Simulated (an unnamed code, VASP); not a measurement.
# ZrO2 (Cubic zirconia) in two plane-wave programs

Aim: how closely do two programs agree when they are given the same cell, functional and k mesh? The cell is taken from a series of runs on this material, whose earlier steps may have relaxed, scaled, displaced or heated it; both programs get it as it stands.

Program: the unnamed code. Level of theory: plane waves, with VASP 6.6.1 beside it; r2SCAN. Results are calculated unless marked as measured.

### Step 1. Set-up

It takes space group Fm-3m (No. 225, cubic). The conventional cell has a = 5.089 Å, b = 5.089 Å, c = 5.089 Å, α = 90.00°, β = 90.00°, γ = 90.00°. Nearest to Zr lie 8 O at 2.20 Å. O has 4 Zr at 2.20 Å nearest. Farther neighbours and most contacts between anions are not listed.

### Step 2. The unnamed code: zone-centre phonons, r2SCAN

The unnamed code runs on its PAW soft_1 files.

Second derivatives magnify differences that forces hide, and they need a tight electronic threshold.

input.yaml reads:

```yaml
crystal:
  lattice:
    - [0.0, 2.5445424475, 2.5445424475]
    - [2.5445424475, 0.0, 2.5445424475]
    - [2.5445424475, 2.5445424475, 0.0]
  atoms:
    - { symbol: Zr, position: [0.0, 0.0, 0.0] }
    - { symbol: O, position: [0.25, 0.25, 0.25] }
    - { symbol: O, position: [0.75, 0.75, 0.75] }
kpoints:
  mp_grid: { grid: [8, 8, 8] }
hamiltonian:
  xc: r2scan
  pseudopotentials: { kind: paw, paw: { folder: soft_1 } }
scf:
  occupations: { method: fixed }
output:
  eigenvalues: true
phonons:
  method: dfpt
  dielectric: true
  rigid_motions: translations
```

Command:

```
$ dft run input.yaml --threads 4 --pin off --max-ram 16384MiB --backend cpu --events-out ev --progress --plain --runs-dir out
```

Numbers of over 12 decimals in the logs are rounded to 6 here.

What it wrote:

```text
Engine: dft, aarch64-unknown-linux-gnu
Pseudopotentials: kind: paw
Pseudopotential: Zr, paw, valence charge 12, recommended cutoff 500 eV (meta_gga), soft_1/Zr.paw
Pseudopotential: O, paw, valence charge 6, recommended cutoff 500 eV (meta_gga), soft_1/O.paw
Functional definition: r2SCAN
  parameter k0 = 0.174
  parameter k1 = 0.065
  parameter a1 = 4.9479
  exchange = r2scan_x(k0 = k0, k1 = k1, a1 = a1)
  correlation = r2scan_c
Crystal: 3 atoms, lattice volume = 32.950 Å³
Basis set: ecut = 500 eV, 869 PW (Γ), exchange–correlation on 162×162×162 points (216 copies of the dense FFT grid, shifted against one another)
Bands: 16, of which v1, the nominal top of the filled ones, is band 12 counted from 1 (11 counted from 0)
Symmetry: 48 space group operations
k-points: 95 of 512 (irreducible under 4 space group operations, time reversal used)
Non-local potential: Zr, projectors of the file, l = 0: 3, l = 1: 2, l = 2: 2, l = 3: 1
Non-local potential: O, projectors of the file, l = 0: 2, l = 1: 2, l = 2: 1
PAW form: soft (Blöchl's): semilocal exchange-correlation on the pseudo side does not see the compensation charge
PAW frozen core: Zr, regenerated for the run's functional (the file was generated under x = pbe(κ = 0.804, μ = 0.219515), c = pbe(β = 0.066725))
PAW frozen core: O, regenerated for the run's functional (the file was generated under x = pbe(κ = 0.804, μ = 0.219515), c = pbe(β = 0.066725))
PAW one-centre angular grid: Zr, 590 points (default); XC on 160 Gauss nodes
PAW one-centre angular grid: O, 302 points (default); XC on 160 Gauss nodes
Initial density: superposition of atomic densities (chi_scale 0.1, normalization cell, long waves kept (reshape's long-wave potential 0.00 eV rms))
Initial wavefunctions: pseudopotential atomic-orbital guess
Functional: x = r2scan, c = r2scan; τ floored in thin density (d = 2e-4 eV/Å³)
SCF iter   1: F=—  HF=-5337.950275 eV  |F-HF|=—  |Δ(HF+E_count)|=         —  Δρ=6.68e-2  dr2=1.53e0  dr2_τ=2.93e-1  ethr=3.10e-3  ⟨swp⟩=4.0  Hψ=6736  notcnv=0  defer=183
preconditioner: auto → none  [insulator: Δε(μ)=4.499 eV  Ē_g=18.506 eV  n_scr=14 (ndim 8)  ℏωp=30.3 eV  f_vac=0.000  ε∞_Penn≈3.7]
SCF iter   2: F=—  HF=-5338.080810 eV  |F-HF|=—  |Δ(HF+E_count)|=   1.31e-1  Δρ=4.93e-2  dr2=4.12e-1  dr2_τ=1.03e-1  ethr=3.10e-3  ⟨swp⟩=2.0  Hψ=3238  notcnv=0  defer=186
SCF iter   3: F=—  HF=-5338.070403 eV  |F-HF|=—  |Δ(HF+E_count)|=   1.04e-2  Δρ=1.75e-2  dr2=9.05e-2  dr2_τ=7.34e-3  ethr=1.72e-3  ⟨swp⟩=2.0  Hψ=2285  notcnv=0  defer=190
SCF iter   4: F=—  HF=-5338.084136 eV  |F-HF|=—  |Δ(HF+E_count)|=   1.37e-2  Δρ=7.32e-3  dr2=1.46e-2  dr2_τ=1.25e-3  ethr=3.77e-4  ⟨swp⟩=2.5  Hψ=2318  notcnv=0  defer=190
SCF iter   5: F=—  HF=-5338.087575 eV  |F-HF|=—  |Δ(HF+E_count)|=   3.44e-3  Δρ=1.60e-3  dr2=5.86e-4  dr2_τ=6.39e-5  ethr=6.07e-5  ⟨swp⟩=2.9  Hψ=2444  notcnv=0  defer=190
SCF iter   6: F=—  HF=-5338.087869 eV  |F-HF|=—  |Δ(HF+E_count)|=   2.94e-4  Δρ=2.34e-4  dr2=1.50e-5  dr2_τ=8.12e-7  ethr=2.44e-6  ⟨swp⟩=2.9  Hψ=2793  notcnv=0  defer=190
SCF iter   7: F=—  HF=-5338.087873 eV  |F-HF|=—  |Δ(HF+E_count)|=   4.15e-6  Δρ=1.65e-5  dr2=8.57e-8  dr2_τ=3.39e-9  ethr=6.25e-8  ⟨swp⟩=2.2  Hψ=2266  notcnv=0
SCF iter   8: F=—  HF=-5338.087873 eV  |F-HF|=—  |Δ(HF+E_count)|=   1.60e-7  Δρ=2.34e-6  dr2=5.38e-10  dr2_τ=7.79e-10  ethr=3.57e-10  ⟨swp⟩=2.0  Hψ=2592  notcnv=0
SCF iter   9: F=-5338.087873 eV  HF=-5338.087873 eV  |F-HF|=9.09e-12  |Δ(HF+E_count)|=  8.73e-11  Δρ=5.47e-7  dr2=2.75e-11  dr2_τ=2.28e-11  ethr=1.00e-12  ⟨swp⟩=7.8  Hψ=8613  notcnv=0
SCF 1 converged in 9 iterations: F = -5338.087873 eV  dr2 = 2.75e-11
  greatest PAW one-centre occupation: 1.005 electrons in one spin orbital (limit 2), on the Zr atom at site 0 (counted from 0), in its partial waves of l = 0
DFPT response loops at Γ: preconditioner auto → none (the input reference at scf.mixing.eps_inf says where Resta's filter doesn't serve); β = 0.50; Broyden in place of MSR1
SCF converged after 9 iterations
Free energy (F): -5338.087873 eV
Harris-Foulkes:  -5338.087873 eV  (|F-HF|=9.09e-12)
Internal energy: -5338.087873 eV  (E = F + TS)
E sigma→0 (E₀):  -5338.087873 eV
Fermi energy:    11.793058 eV
--- Per-component energies (eV) ---
  E_band       = -81.656451
  E_kinetic    = 658.154579
  E_local      = -1111.669830  (includes V_loc(G=0)·N_el)
  E_nonlocal   = 174.544771
  E_hartree    = 383.646491
  E_xc         = -293.808954
  E_vxc        = -410.233439  (∫ρ·V_xc dr)
  E_paw        = -3309.897383  (= ΣΔE_a)
  E_vpaw       = -184.584126  (= ΣTr[D̂ρ^β])
  E_aug_tail   = 0.000503  (compensation charges beyond the density's cutoff)
  E_vtau       = 24.838083  (kinetic-family band-sum trace: ∫τ·v_τ [+ j·A + Jᵃ·Aᵃ] dr)
  E_ewald      = -1838.829426
  E_core_change = -0.228624  (= ΣΔE_core)
  E_smearing   = -0.000000  (= −TS)
  E_closure    = 0.000000  (closes the sum)
  Σ components = -5338.087873   (vs F -5338.087873, Δ=0.00e0)
--- Band table (eV; the first three rows and the last of 95) ---
  k-point 0: bands = [... 8 lower, 6.4734, 11.2435, 11.2435, 11.2435, 15.6784, 15.6784, 18.9828, 21.7591]
  k-point 1: bands = [... 8 lower, 6.8954, 10.8797, 10.9779, 10.9779, 15.9481, 15.9481, 19.4355, 21.2385]
  k-point 2: bands = [... 8 lower, 7.8923, 10.1469, 10.4934, 10.4934, 16.3426, 16.3426, 19.1374, 21.0881]
  k-point 94: bands = [... 8 lower, 9.3699, 9.3699, 10.4103, 11.5800, 16.7048, 16.8926, 18.6247, 18.6247]
--- Phonons (Γ-DFPT): 2 representative perturbations + reference, on 95 of 512 k-points (Σ response iterations 12) ---
  k mesh reduced under 4 symmetry operations, with k and −k counted as one. Each operation leaves every solved perturbation unchanged. A smaller set is not considered because the functional reads the kinetic-energy density
  ASR residual: 2.415e-4 → 0.000e0 eV/Å²; symmetrization residual: 6.054e-6 eV/Å²
  ASR residual per site (eV/Å²): 2.41e-4 1.52e-5 1.52e-5
  Γ frequencies (cm⁻¹): 0.00 0.00 0.00 240.66 240.66 240.66 573.36 573.36 573.36
  ε∞ (high-frequency dielectric tensor):
        5.323488     0.000000    -0.000000
        0.000000     5.323488     0.000000
        0.000000     0.000000     5.323488
  ε⁰ (static dielectric tensor: ions relaxed, cell fixed):
       40.575319    -0.000000     0.000000
       -0.000000    40.575319    -0.000000
        0.000000    -0.000000    40.575319
  ε⁰ − ε∞ (ionic part):
       35.251832    -0.000000     0.000000
       -0.000000    35.251832    -0.000000
        0.000000    -0.000000    35.251832
  softest optical mode at Γ: 240.66 cm⁻¹; the repairs (sum rule, projections) moved no ω² at Γ by more than (1.28 cm⁻¹)²
  Born effective charges Z* (e; rows j = field, columns β = displacement):
    site 0:
         5.69087   -0.00000    0.00000
        -0.00000    5.69087   -0.00000
        -0.00000    0.00000    5.69087
    site 1:
        -2.84543    0.00000   -0.00000
         0.00000   -2.84543    0.00000
        -0.00000   -0.00000   -2.84543
    site 2:
        -2.84543    0.00000   -0.00000
        -0.00000   -2.84543   -0.00000
         0.00000   -0.00000   -2.84543
  Z* charge neutrality: 1.156e-5 e pre-enforcement
  k-mesh period / interband length: 28.8 Å / 1.23 Å = 23.36 at k = (0.0000, 0.0000, 0.0000), direct gap 4.435 eV — 14 or more, which is no proof of convergence
  optical modes at Γ without the LO–TO term, one row a degenerate level:
      ω (cm⁻¹)  modes    IR ((D/Å)²/amu)
        240.66      3            94.6235
        573.36      3             0.0000
  optical modes at Γ + LO–TO along q̂ = [1.0000, 0.0000, 0.0000]:
      ω (cm⁻¹)  modes    IR ((D/Å)²/amu)
        240.66      2            63.0823
        573.36      3             0.0000
        664.40      1            31.5412
  optical modes at Γ + LO–TO along q̂ = [0.0000, 1.0000, 0.0000]:
      ω (cm⁻¹)  modes    IR ((D/Å)²/amu)
        240.66      2            63.0823
        573.36      3             0.0000
        664.40      1            31.5412
  optical modes at Γ + LO–TO along q̂ = [0.0000, 0.0000, 1.0000]:
      ω (cm⁻¹)  modes    IR ((D/Å)²/amu)
        240.66      2            63.0823
        573.36      3             0.0000
        664.40      1            31.5412
```

Wall time 26 s (4 threads of Arm Neoverse V1, shared host); peak memory 1.3 GiB.

The column dr2 measures how far the density is from self-consistency, as an energy; F and HF (Harris–Foulkes) agree once it is small.

(Continued in part 2 of 2.)

[Lines on the potential files, build, host, timing and source positions are cut from VASP's logs without a mark.]

[Logs are printed without paths, hosts, clocks, repeated set-up lines and the standing remarks that a program may print on its own settings, such as how far it seeks lower states.]

[Hosts, paths, dates, database ids (printed as entryN), source tags and the programs' standing remarks are cut or masked in the printed files.]

[VASP runs that did not converge can be left out without a line of their own.]
